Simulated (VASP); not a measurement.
# ScIr3 (Pm-3m) in VASP: single point with PBEsol

Aim: the single point of ScIr3 with PBEsol.

Program: VASP 6.6.1. These are calculated values, not measurements. Logs are shortened: lines on timing, memory, paths and dates and some standing lists are left out, and cuts for length are marked.

### 1 The cell of the first run

The structure is cubic, space group Pm-3m (No. 221). The conventional cell has a = 3.853 Å, b = 3.853 Å, c = 3.853 Å, α = 90.00°, β = 90.00°, γ = 90.00°. Sc (site symmetry m-3m) has 12 Ir at 2.72 Å within 3.6 Å. Ir (site symmetry 4/mmm) has 4 Sc at 2.72 Å and 8 Ir at 2.72 Å within 3.6 Å.

### 2 Single point, PBEsol

INCAR reads:

```
SYSTEM = ScIr3
PREC     = Accurate       ! precision mode
ENCUT    = 560            ! plane-wave cutoff, eV
EDIFF    = 1E-6           ! SCF threshold, eV
ISMEAR   = 1              ! smearing method
SIGMA    = 0.15           ! smearing width, eV
LREAL    = .False.        ! projectors in reciprocal space
LASPH    = .True.         ! aspherical terms in the spheres
NELM     = 120            ! most SCF steps
ALGO     = Normal         ! electronic algorithm
ISIF     = 2              ! what is computed and relaxed
LWAVE    = .False.        ! write WAVECAR
LCHARG   = .True.         ! write CHGCAR
GGA      = PS             ! functional
LELF     = .True.         ! ELF
LVHAR    = .True.       
NBANDS   = 39             ! bands
GGA_COMPAT= .False.
```

KPOINTS reads:

```
regular mesh
0
Gamma
  7 7 7
  0 0 0
```

POSCAR reads:

```
ScIr3
1.0
    3.8526833813      0.0000000000      0.0000000000
    0.0000000000      3.8526833813      0.0000000000
    0.0000000000      0.0000000000      3.8526833813
Sc Ir
1 3
Direct
    0.0000000000      0.0000000000      0.0000000000
    0.0000000000      0.5000000000      0.5000000000
    0.5000000000      0.5000000000      0.0000000000
    0.5000000000      0.0000000000      0.5000000000
```

Potentials or basis: VASP PAW PBE potentials, release 64 (Sc_sv, Ir_sv_GW).

Started as:

```console
$ cat potpaw_PBE.64/Sc_sv/POTCAR potpaw_PBE.64/Ir_sv_GW/POTCAR > POTCAR
$ mpirun -np 1 vasp_std > vasp.out
```

OUTCAR:

```text
SYSTEM = ScIr3
   PREC = Accurate
   ENCUT = 560
   EDIFF = 1E-6
   ISMEAR = 1
   LREAL = .False.
   LASPH = .True.
   NELM = 120
   ISIF = 2
   GGA = PS

 ion  position               nearest neighbor table
   1  0.000  0.000  0.000-   2 2.72   3 2.72   4 2.72   2 2.72   4 2.72   2 2.72   3 2.72   2 2.72
                             3 2.72   4 2.72   4 2.72   3 2.72
   2  0.000  0.500  0.500-   1 2.72   3 2.72   4 2.72   1 2.72   3 2.72   1 2.72   4 2.72   1 2.72
                             3 2.72   4 2.72   3 2.72   4 2.72
   3  0.500  0.500  0.000-   1 2.72   2 2.72   4 2.72   2 2.72   4 2.72   1 2.72   4 2.72   4 2.72
                             1 2.72   2 2.72   2 2.72   1 2.72
   4  0.500  0.000  0.500-   1 2.72   2 2.72   3 2.72   1 2.72   3 2.72   2 2.72   3 2.72   3 2.72
                             1 2.72   2 2.72   1 2.72   2 2.72

  LATTYP: Found a simple cubic cell.
 ALAT       =     3.8526833813

  Lattice vectors:

 A1 = (   3.8526833813,   0.0000000000,   0.0000000000)
 A2 = (   0.0000000000,   3.8526833813,   0.0000000000)
 A3 = (   0.0000000000,   0.0000000000,   3.8526833813)

Analysis of symmetry for initial positions (statically):
=====================================================================
 Subroutine PRICEL returns:
 Original cell was already a primitive cell.

 Routine SETGRP: Setting up the symmetry group for a
 simple cubic supercell.

 Subroutine GETGRP returns: Found 48 space group operations
 (whereof 48 operations were pure point group operations)
 out of a pool of 48 trial point group operations.

The static configuration has the point symmetry O_h .

Analysis of symmetry for dynamics (positions and initial velocities):
=====================================================================
 Subroutine PRICEL returns:
 Original cell was already a primitive cell.

 Routine SETGRP: Setting up the symmetry group for a
 simple cubic supercell.

 Subroutine GETGRP returns: Found 48 space group operations
 (whereof 48 operations were pure point group operations)
 out of a pool of 48 trial point group operations.

The dynamic configuration has the point symmetry O_h .

 Subroutine INISYM returns: Found 48 space group operations
 (whereof 48 operations are pure point group operations),
 and found     1 'primitive' translations

----------------------------------------------------------------------------------------

                                     Primitive cell

  volume of cell :      57.1860

  direct lattice vectors                    reciprocal lattice vectors
     3.852683381  0.000000000  0.000000000     0.259559352  0.000000000  0.000000000
     0.000000000  3.852683381  0.000000000     0.000000000  0.259559352  0.000000000
     0.000000000  0.000000000  3.852683381     0.000000000  0.000000000  0.259559352

  length of vectors
     3.852683381  3.852683381  3.852683381     0.259559352  0.259559352  0.259559352

  position of ions in fractional coordinates (direct lattice)
     0.000000000  0.000000000  0.000000000
     0.000000000  0.500000000  0.500000000
     0.500000000  0.500000000  0.000000000
     0.500000000  0.000000000  0.500000000

  ion indices of the primitive-cell ions
   primitive index   ion index
                 1           1
                 2           2
                 3           3
                 4           4

----------------------------------------------------------------------------------------

 KPOINTS: regular mesh

Automatic generation of k-mesh.
 Grid dimensions read from file:
 generate k-points for:    7    7    7

 Generating k-lattice:

  Cartesian coordinates                     Fractional coordinates (reciprocal lattice)
     0.037079907  0.000000000  0.000000000     0.142857143  0.000000000  0.000000000
     0.000000000  0.037079907  0.000000000     0.000000000  0.142857143  0.000000000
     0.000000000  0.000000000  0.037079907     0.000000000  0.000000000  0.142857143

  Length of vectors
     0.037079907  0.037079907  0.037079907

  Shift w.r.t. Gamma in fractional coordinates (k-lattice)
     0.000000000  0.000000000  0.000000000

 Subroutine IBZKPT returns following result:
 ===========================================

 Found     20 irreducible k-points:

 Following reciprocal coordinates:
            Coordinates               Weight
  0.000000  0.000000  0.000000      1.000000
  0.142857  0.000000  0.000000      6.000000
  0.285714  0.000000  0.000000      6.000000
  0.428571  0.000000  0.000000      6.000000
  0.142857  0.142857  0.000000     12.000000
  0.285714  0.142857  0.000000     24.000000
[... 12 lines left out ...]
  0.428571  0.428571  0.285714     24.000000
  0.428571  0.428571  0.428571      8.000000
   k-points           NKPTS =     20   k-points in BZ     NKDIM =     20   number of bands    NBANDS=     39
   number of dos      NEDOS =    301   number of ions     NIONS =      4
   total plane-waves  NPLWV =  27000
   dimension x,y,z NGX =    30 NGY =   30 NGZ =   30
   dimension x,y,z NGXF=    60 NGYF=   60 NGZF=   60
   ions per type =               1   3
   NGX,Y,Z   is equivalent  to a cutoff of  12.95, 12.95, 12.95 a.u.
   NGXF,Y,Z  is equivalent  to a cutoff of  25.89, 25.89, 25.89 a.u.
 SYSTEM =  ScIr3
   PREC   = accura    normal or accurate (medium, high low for compatibility)
   ISTART =      0    job   : 0-new  1-cont  2-samecut
   ICHARG =      2    charge: 1-file 2-atom 10-const
   ISPIN  =      1    spin polarized calculation?
   LNONCOLLINEAR =      F non collinear calculations
   LSORBIT =      F    spin-orbit coupling
   LASPH  =      T    aspherical Exc in radial PAW
   ENCUT  =  560.0 eV  41.16 Ry    6.42 a.u.   7.43  7.43  7.43*2*pi/ulx,y,z
   NELM   =    120;   NELMIN=  2; NELMDL= -5     # of ELM steps
   EDIFF  = 0.1E-05   stopping-criterion for ELM
   LREAL  =      F    real-space projection
   EDIFFG = 0.1E-04   stopping-criterion for IOM
   NSW    =      0    number of steps for IOM
   IBRION =     -1    ionic relax: 0-MD 1-quasi-New 2-CG
   NFREE  =      0    steps in history (QN), initial steepest desc. (CG)
   ISIF   =      2    stress and relaxation
   ISYM   =      2    0-nonsym 1-usesym 2-fastsym
   POTIM  = 0.5000    time-step for ionic-motion
   TEBEG  =    0.0;   TEEND  =   0.0 temperature during run
   PSTRESS=    0.0 pullay stress
   NELECT =      62.0000    total number of electrons
   NUPDOWN=      -1.0000    fix difference up-down
   EMIN   =  10.00;   EMAX   =-10.00  energy-range for DOS
   EFERMI =   0.00;   METHOD = LEGACY
   ISMEAR =     1;   SIGMA  =   0.15  broadening in eV -4-tet -1-fermi 0-gaus
   EFERMI_NEDOS =   21; number of points for ismear=-14 and -15
   IALGO  =     38    algorithm
   IMIX   =      4    mixing-type and parameters
     AMIX     =   0.40;   BMIX     =  1.00
     AMIX_MAG =   1.60;   BMIX_MAG =  1.00
  volume/ion in A,a.u.               =      14.30        96.48
  Fermi-wavevector in a.u.,A,eV,Ry     =   1.681804  3.178149 38.483603  2.828465
  Thomas-Fermi vector in A             =   2.765296
   LORBIT       =      0    0 simple, 1 ext, 2 COOP (PROOUT), +10 PAW based schemes
   GGA     = PS    functional components
   LHFCALC =     F    Hartree Fock is set to
   AEXX    =    0.0000 exact exchange contribution
   IVDW    =     0    specifies the selected vdW correction
   LEPSILON=     F    determine dielectric tensor
   LRPA    =     F    only Hartree local field effects (RPA)
 non-spin polarized calculation
 Methfessel and Paxton  Order N= 1 SIGMA  =   0.15
  energy-cutoff  :      560.00
  volume of cell :       57.19
 maximum number of plane-waves:      1743
 NGX is ok and might be reduce to    30
   NGX = 15   NGY = 15   NGZ = 15

 number of electron      61.9999997 magnetization

 Free energy of the ion-electron system (eV)
  ---------------------------------------------------
  ext. energy  EPLUGINS =         0.00000000
  ---------------------------------------------------
  free energy    TOTEN  =       -40.08249972 eV

  energy without entropy =      -40.07984773  energy(sigma->0) =      -40.08161572

 E-fermi :  10.6049     XC(G=0): -14.0906

 val. band max:       10.5920109098   @ k =   0.4286   0.2857   0.0000
 cond. band min:      10.6300301396   @ k =   0.4286   0.2857   0.1429
 fundamental gap:      0.0380192299
 Fermi energy:        10.6049136405

 k-point     1 :       0.0000    0.0000    0.0000
  band No.  band energies     occupation
      1     -81.4880      2.00000
      2     -81.4264      2.00000
      3     -81.4264      2.00000
      4     -38.5541      2.00000
      5     -38.5541      2.00000
      6     -38.5541      2.00000
[... 31 lines left out ...]
     38      16.4066      0.00000
     39      16.4066      0.00000

 k-point     2 :       0.1429    0.0000    0.0000
  band No.  band energies     occupation
      1     -81.4857      2.00000
      2     -81.4289      2.00000
      3     -81.4259      2.00000
      4     -38.5402      2.00000
      5     -38.5402      2.00000
      6     -38.5340      2.00000
[... 31 lines left out ...]
     38      16.3875      0.00000
     39      16.8402      0.00000

 k-point     3 :       0.2857    0.0000    0.0000
  band No.  band energies     occupation
      1     -81.4787      2.00000
      2     -81.4363      2.00000
      3     -81.4256      2.00000
      4     -38.5055      2.00000
      5     -38.5055      2.00000
      6     -38.4760      2.00000
[... 31 lines left out ...]
     38      16.3508      0.00000
     39      18.4410      0.00000

 k-point     4 :       0.4286    0.0000    0.0000
  band No.  band energies     occupation
      1     -81.4694      2.00000
      2     -81.4447      2.00000
      3     -81.4255      2.00000
      4     -38.4718      2.00000
      5     -38.4718      2.00000
      6     -38.3864      2.00000
[... 31 lines left out ...]
     38      16.3262      0.00000
     39      19.4698      0.00000
[... 586 lines left out ...]
     38      15.5538      0.00000
     39      16.8321      0.00000

 k-point    19 :       0.4286    0.4286    0.2857
  band No.  band energies     occupation
      1     -81.4509      2.00000
      2     -81.4453      2.00000
      3     -81.4428      2.00000
      4     -38.7068      2.00000
      5     -38.4464      2.00000
      6     -38.3858      2.00000
[... 31 lines left out ...]
     38      15.3832      0.00000
     39      16.1711      0.00000

 k-point    20 :       0.4286    0.4286    0.4286
  band No.  band energies     occupation
      1     -81.4482      2.00000
      2     -81.4453      2.00000
      3     -81.4453      2.00000
      4     -38.7578      2.00000
      5     -38.4356      2.00000
      6     -38.4266      2.00000
[... 31 lines left out ...]
     38      15.2130      0.00000
     39      15.8331      0.00000

------------------------ aborting loop because EDIFF is reached ----------------------------------------

  FORCE on cell =-STRESS in cart. coord.  units (eV):
  Direction    XX          YY          ZZ          XY          YZ          ZX
  --------------------------------------------------------------------------------------
  -------------------------------------------------------------------------------------
  Total        3.2483912      3.2483912      3.2483912      0.0000000      0.0000000     -0.0000000
  in kB       91.0099656     91.0099656     91.0099656      0.0000000      0.0000000     -0.0000000
  external PRESSURE =      91.0099656 kB  Pullay stress =       0.0000000 kB

 VOLUME and BASIS-vectors are now :
 -----------------------------------------------------------------------------
  energy-cutoff  :      560.00
  volume of cell :       57.19
      direct lattice vectors                 reciprocal lattice vectors
     3.852683381  0.000000000  0.000000000     0.259559352  0.000000000  0.000000000
     0.000000000  3.852683381  0.000000000     0.000000000  0.259559352  0.000000000
     0.000000000  0.000000000  3.852683381     0.000000000  0.000000000  0.259559352

 POSITION                                       TOTAL-FORCE (eV/Angst)
 -----------------------------------------------------------------------------------
      0.00000      0.00000      0.00000         0.000000      0.000000      0.000000
      0.00000      1.92634      1.92634         0.000000      0.000000      0.000000
      1.92634      1.92634      0.00000         0.000000      0.000000      0.000000
      1.92634      0.00000      1.92634         0.000000      0.000000      0.000000
 -----------------------------------------------------------------------------------
    total drift:                                0.000000      0.000000     -0.000000

  FREE ENERGIE OF THE ION-ELECTRON SYSTEM (eV)
  ---------------------------------------------------
  free  energy   TOTEN  =       -40.0824997162 eV

  energy  without entropy=      -40.0798477335  energy(sigma->0) =      -40.08161572
```

Wall time 52 s (1 thread of Intel Xeon Platinum 8259CL at 2.50GHz (Skylake/Cascade Lake), shared host); peak memory 0.19 GiB.

What came out:

```yaml
Free_energy: -40.0825 eV
Pressure: 9.1 GPa
Band_gap_on_the_k_mesh: zero (bands 31 and 32 overlap by 2.59 eV)
```

Levels at points of the mesh, in eV from the Fermi level:
```csv
k point,band 29,band 30,band 31,band 32,band 33,band 34
"(0.00, 0.00, 0.00)",1.65,2.22,2.22,2.22,3.11,3.11
```

Caveat: the cell stands under pressure; the PAW data sets were made with another functional, which shifts forces and pressure a little; spin-orbit coupling is left out, which moves the levels of the heavy elements.

The gap in the log of VASP goes by the Fermi energy; the results here count the filled bands.